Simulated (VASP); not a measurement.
# YTiGe (P4/nmm) in VASP: single point with r2SCAN

Aim: the single point of YTiGe with r2SCAN.

All numbers are computed with VASP 6.6.1; they aren't measurements. Logs are shortened: lines on timing, memory, paths and dates and some standing lists are left out, and cuts for length are marked.

**1. The cell of the first run**

The structure is tetragonal, space group P4/nmm (No. 129). The conventional cell has a = 4.055 Å, b = 4.055 Å, c = 7.670 Å, α = 90.00°, β = 90.00°, γ = 90.00°. Within 4.1 Å of Y (site symmetry 4mm) lie 5 Ge at 2.97 to 3.19 Å and 4 Ti at 3.32 Å and 8 Y at 3.75 to 4.05 Å. Within 3.6 Å of Ti (site symmetry -4m2) lie 4 Ge at 2.75 Å and 4 Ti at 2.87 Å and 4 Y at 3.32 Å. Within 3.6 Å of Ge (site symmetry 4mm) lie 4 Ti at 2.75 Å and 5 Y at 2.97 to 3.19 Å.

**2. Single point, r2SCAN**

File POSCAR:

```
YTiGe
1.0
    4.0546788193      0.0000000000      0.0000000000
    0.0000000000      4.0546788193      0.0000000000
    0.0000000000      0.0000000000      7.6703568963
Y Ti Ge
2 2 2
Direct
    0.5000000000      0.0000000000      0.6580127479
    0.0000000000      0.5000000000      0.3419872521
    0.0000000000      0.0000000000      0.0000000000
    0.5000000000      0.5000000000      0.0000000000
    0.5000000000      0.0000000000      0.2420293264
    0.0000000000      0.5000000000      0.7579706736
```

File INCAR.step1:

```
  ALGO = Normal
  EDIFF = 1E-5
  ENCUT = 550
  GGA = PE
  GGA_COMPAT = F
  ISMEAR = 0
  LASPH = T
  LCHARG = F
  LREAL = F
  LWAVE = T
  NBANDS = 46
  NELM = 120
  PREC = Accurate
  SIGMA = 0.1
```

File INCAR.step2:

```
  ALGO = Normal
  EDIFF = 1E-6
  ENCUT = 550
  GGA_COMPAT = F
  ISIF = 2
  ISMEAR = 0
  ISTART = 1
  LASPH = T
  LCHARG = T
  LELF = T
  LMIXTAU = T
  LREAL = F
  LVHAR = T
  LWAVE = F
  METAGGA = R2SCAN
  NBANDS = 46
  NELM = 120
  PREC = Accurate
  SIGMA = 0.1
```

File KPOINTS:

```
k-points
0
Gamma
  6 6 4
```

Potentials or basis: VASP PAW PBE potentials, release 64 (Y_sv, Ti_sv, Ge_d).

Started as:

```sh
> cat potpaw_PBE.64/Y_sv/POTCAR potpaw_PBE.64/Ti_sv/POTCAR potpaw_PBE.64/Ge_d/POTCAR > POTCAR
> cp INCAR.step1 INCAR
> mpirun -np 1 vasp_std > vasp.out
> cp INCAR.step2 INCAR
> mpirun -np 1 vasp_std > vasp.out
```

OUTCAR:

```text
EDIFF = 1E-6
   ENCUT = 550
   ISIF = 2
   ISMEAR = 0
   ISTART = 1
   LASPH = T
   LREAL = F
   METAGGA = R2SCAN
   NELM = 120
   PREC = Accurate

 ion  position               nearest neighbor table
   1  0.500  0.000  0.658-   6 2.97   6 2.97   6 2.97   6 2.97   5 3.19   3 3.32   3 3.32   4 3.32
                             4 3.32   2 3.75   2 3.75   2 3.75   2 3.75
   2  0.000  0.500  0.342-   5 2.97   5 2.97   5 2.97   5 2.97   6 3.19   3 3.32   4 3.32   4 3.32
                             3 3.32   1 3.75   1 3.75   1 3.75   1 3.75
   3  0.000  0.000  0.000-   5 2.75   6 2.75   6 2.75   5 2.75   4 2.87   4 2.87   4 2.87   4 2.87
                             1 3.32   2 3.32   2 3.32   1 3.32
   4  0.500  0.500  0.000-   5 2.75   6 2.75   5 2.75   6 2.75   3 2.87   3 2.87   3 2.87   3 2.87
                             2 3.32   1 3.32   2 3.32   1 3.32
   5  0.500  0.000  0.242-   3 2.75   4 2.75   4 2.75   3 2.75   2 2.97   2 2.97   2 2.97   2 2.97
                             1 3.19
   6  0.000  0.500  0.758-   3 2.75   4 2.75   3 2.75   4 2.75   1 2.97   1 2.97   1 2.97   1 2.97
                             2 3.19

  LATTYP: Found a simple tetragonal cell.
 ALAT       =     4.0546788193
 C/A-ratio  =     1.8917298356

  Lattice vectors:

 A1 = (   4.0546788193,   0.0000000000,   0.0000000000)
 A2 = (   0.0000000000,   4.0546788193,   0.0000000000)
 A3 = (   0.0000000000,   0.0000000000,   7.6703568963)

Analysis of symmetry for initial positions (statically):
=====================================================================
 Subroutine PRICEL returns:
 Original cell was already a primitive cell.

 Routine SETGRP: Setting up the symmetry group for a
 simple tetragonal supercell.

 Subroutine GETGRP returns: Found 16 space group operations
 (whereof  8 operations were pure point group operations)
 out of a pool of 16 trial point group operations.

The static configuration has the point symmetry D_2d.
 The point group associated with its full space group is D_4h.

Analysis of symmetry for dynamics (positions and initial velocities):
=====================================================================
 Subroutine PRICEL returns:
 Original cell was already a primitive cell.

 Routine SETGRP: Setting up the symmetry group for a
 simple tetragonal supercell.

 Subroutine GETGRP returns: Found 16 space group operations
 (whereof  8 operations were pure point group operations)
 out of a pool of 16 trial point group operations.

The dynamic configuration has the point symmetry D_2d.
 The point group associated with its full space group is D_4h.

 Subroutine INISYM returns: Found 16 space group operations
 (whereof  8 operations are pure point group operations),
[... 111 lines left out ...]
   ISYM   =      2    0-nonsym 1-usesym 2-fastsym
   POTIM  = 0.5000    time-step for ionic-motion
   TEBEG  =    0.0;   TEEND  =   0.0 temperature during run
   PSTRESS=    0.0 pullay stress
   NELECT =      74.0000    total number of electrons
   NUPDOWN=      -1.0000    fix difference up-down
   EMIN   =  10.00;   EMAX   =-10.00  energy-range for DOS
   EFERMI =   0.00;   METHOD = LEGACY
   ISMEAR =     0;   SIGMA  =   0.10  broadening in eV -4-tet -1-fermi 0-gaus
   EFERMI_NEDOS =   21; number of points for ismear=-14 and -15
   IALGO  =     38    algorithm
   IMIX   =      4    mixing-type and parameters
     AMIX     =   0.40;   BMIX     =  1.00
     AMIX_MAG =   1.60;   BMIX_MAG =  1.00
  volume/ion in A,a.u.               =      21.02       141.83
  Fermi-wavevector in a.u.,A,eV,Ry     =   1.370595  2.590050 25.558973  1.878532
  Thomas-Fermi vector in A             =   2.496367
   LORBIT       =      0    0 simple, 1 ext, 2 COOP (PROOUT), +10 PAW based schemes
   METAGGA = R2SCAN    functional components
   LHFCALC =     F    Hartree Fock is set to
   AEXX    =    0.0000 exact exchange contribution
   IVDW    =     0    specifies the selected vdW correction
   LEPSILON=     F    determine dielectric tensor
   LRPA    =     F    only Hartree local field effects (RPA)
 non-spin polarized calculation
 Gauss-broadening in eV      SIGMA  =   0.10
  energy-cutoff  :      550.00
  volume of cell :      126.10
 maximum number of plane-waves:      3733
 NGX is ok and might be reduce to    32
   NGX = 15   NGY = 15   NGZ = 29

 number of electron      74.0000002 magnetization

 Free energy of the ion-electron system (eV)
  ---------------------------------------------------
  ext. energy  EPLUGINS =         0.00000000
  ---------------------------------------------------
  free energy    TOTEN  =       -98.98594811 eV

  energy without entropy =      -98.96306513  energy(sigma->0) =      -98.97450662

 E-fermi :   5.8261     XC(G=0): -11.6692

 val. band max:        5.7947754602   @ k =   0.3333   0.1667   0.0000
 cond. band min:       5.8335188718   @ k =   0.1667   0.1667   0.2500
 fundamental gap:      0.0387434115
 Fermi energy:         5.8260986121

 k-point     1 :       0.0000    0.0000    0.0000
  band No.  band energies     occupation
      1     -53.2334      2.00000
      2     -53.1340      2.00000
      3     -38.0276      2.00000
      4     -38.0013      2.00000
      5     -28.5465      2.00000
      6     -28.5465      2.00000
[... 1165 lines left out ...]
     45       8.1527      0.00000
     46       8.1527      0.00000

 [... further k-points ...]

------------------------ aborting loop because EDIFF is reached ----------------------------------------

  FORCE on cell =-STRESS in cart. coord.  units (eV):
  Direction    XX          YY          ZZ          XY          YZ          ZX
  --------------------------------------------------------------------------------------
  -------------------------------------------------------------------------------------
  Total        0.2265144      0.2265144     -0.2442834      0.0000000      0.0000000      0.0000000
  in kB        2.8779141      2.8779141     -3.1036731      0.0000000      0.0000000      0.0000000
  external PRESSURE =       0.8840517 kB  Pullay stress =       0.0000000 kB

 VOLUME and BASIS-vectors are now :
 -----------------------------------------------------------------------------
  energy-cutoff  :      550.00
  volume of cell :      126.10
      direct lattice vectors                 reciprocal lattice vectors
     4.054678819  0.000000000  0.000000000     0.246628659  0.000000000  0.000000000
     0.000000000  4.054678819  0.000000000     0.000000000  0.246628659  0.000000000
     0.000000000  0.000000000  7.670356896     0.000000000  0.000000000  0.130372030

 POSITION                                       TOTAL-FORCE (eV/Angst)
 -----------------------------------------------------------------------------------
      2.02734      0.00000      5.04719        -0.000000      0.000000      0.016163
      0.00000      2.02734      2.62316         0.000000      0.000000     -0.016163
      0.00000      0.00000      0.00000         0.000000      0.000000      0.000000
      2.02734      2.02734      0.00000        -0.000000     -0.000000      0.000000
      2.02734      0.00000      1.85645         0.000000      0.000000      0.037025
      0.00000      2.02734      5.81391        -0.000000     -0.000000     -0.037025
 -----------------------------------------------------------------------------------
    total drift:                                0.000000     -0.000000     -0.000000

  FREE ENERGIE OF THE ION-ELECTRON SYSTEM (eV)
  ---------------------------------------------------
  free  energy   TOTEN  =       -98.9859481132 eV

  energy  without entropy=      -98.9630651275  energy(sigma->0) =      -98.97450662
```

OUTCAR.step1:

```text
EDIFF = 1E-5
   ENCUT = 550
   GGA = PE
   ISMEAR = 0
[... 1422 lines left out ...]
      0.00000      0.00000      0.00000         0.000000     -0.000000      0.000000
      2.02734      2.02734      0.00000         0.000000      0.000000      0.000000
      2.02734      0.00000      1.85645         0.000000     -0.000000      0.059750
      0.00000      2.02734      5.81391         0.000000      0.000000     -0.059750
 -----------------------------------------------------------------------------------
    total drift:                                0.000000     -0.000000     -0.000000

  FREE ENERGIE OF THE ION-ELECTRON SYSTEM (eV)
  ---------------------------------------------------
  free  energy   TOTEN  =       -41.8576197944 eV

  energy  without entropy=      -41.8283367443  energy(sigma->0) =      -41.84297827
```

OSZICAR.step1:

```text
N       E                     dE             d eps       ncg     rms          rms(c)
DAV:   1     0.924134468164E+03    0.92413E+03   -0.36407E+04  3360   0.322E+03
DAV:   2     0.119715759559E+03   -0.80442E+03   -0.78280E+03  2768   0.917E+02
DAV:   3    -0.283619520806E+02   -0.14808E+03   -0.14438E+03  3470   0.241E+02
DAV:   4    -0.455295654384E+02   -0.17168E+02   -0.16968E+02  4280   0.779E+01
DAV:   5    -0.463734502727E+02   -0.84388E+00   -0.84217E+00  3810   0.154E+01    0.453E+01
DAV:   6    -0.436637292812E+02    0.27097E+01   -0.34153E+01  3946   0.272E+01    0.204E+01
DAV:   7    -0.460662614886E+02   -0.24025E+01   -0.47390E+01  3922   0.256E+01    0.302E+01
DAV:   8    -0.423374559807E+02    0.37288E+01   -0.85565E+00  3796   0.139E+01    0.152E+01
DAV:   9    -0.421837556088E+02    0.15370E+00   -0.11095E+01  3736   0.865E+00    0.768E+00
DAV:  10    -0.418899238554E+02    0.29383E+00   -0.33415E+00  3754   0.649E+00    0.220E+00
DAV:  11    -0.418620482987E+02    0.27876E-01   -0.15232E-01  3790   0.148E+00    0.116E+00
DAV:  12    -0.418612261515E+02    0.82215E-03   -0.51880E-02  3836   0.146E+00    0.557E-01
DAV:  13    -0.418576780330E+02    0.35481E-02   -0.27027E-02  3938   0.663E-01    0.146E-01
DAV:  14    -0.418576764144E+02    0.16186E-05   -0.11533E-03  3896   0.174E-01    0.225E-01
DAV:  15    -0.418576297446E+02    0.46670E-04   -0.13517E-04  2964   0.526E-02    0.653E-02
DAV:  16    -0.418576351459E+02   -0.54013E-05   -0.15615E-04  3070   0.473E-02    0.496E-02
DAV:  17    -0.418576202689E+02    0.14877E-04   -0.48492E-05  2400   0.342E-02    0.113E-02
DAV:  18    -0.418576197944E+02    0.47453E-06   -0.46260E-06  1826   0.143E-02
   1 F= -.41857620E+02 E0= -.41842978E+02  d E =-.292831E-01
```

It took 25 min on 1 thread of Intel Xeon 8259CL, shared host; peak memory 0.39 GiB.

Results:

| Property | Result |
| --- | --- |
| Free energy | -98.9859 eV |
| Pressure | 0.1 GPa |
| Largest force | 0.037 eV/Å |
| Band gap on the k mesh | zero (bands 37 and 38 overlap by 0.93 eV) |

Forces in eV/Å, atoms in the order of the input:
```
Y    0.000  0.000  0.016
Y    0.000  0.000 -0.016
Ti   0.000  0.000  0.000
Ti   0.000  0.000  0.000
Ge   0.000  0.000  0.037
Ge   0.000  0.000 -0.037
```

Levels at points of the mesh, in eV from the Fermi level:
```
           k point  band 35  band 36  band 37  band 38  band 39  band 40
(0.00, 0.00, 0.00)    -0.72    -0.25    -0.16    -0.16     1.01     1.71
(0.50, 0.00, 0.00)    -0.49    -0.49     0.49     0.49     0.53     0.53
(0.50, 0.50, 0.00)    -0.67    -0.67    -0.42    -0.42     0.27     0.27
(0.00, 0.00, 0.50)    -0.38    -0.38    -0.38    -0.06     0.35     2.13
(0.50, 0.00, 0.50)    -0.60    -0.60     0.52     0.52     1.25     1.25
(0.50, 0.50, 0.50)    -0.79    -0.79    -0.08    -0.08     0.05     0.05
```

Caveat: the PAW data sets were made with another functional, which shifts forces and pressure a little.

The gap in the log of VASP goes by the Fermi energy; the results here count the filled bands.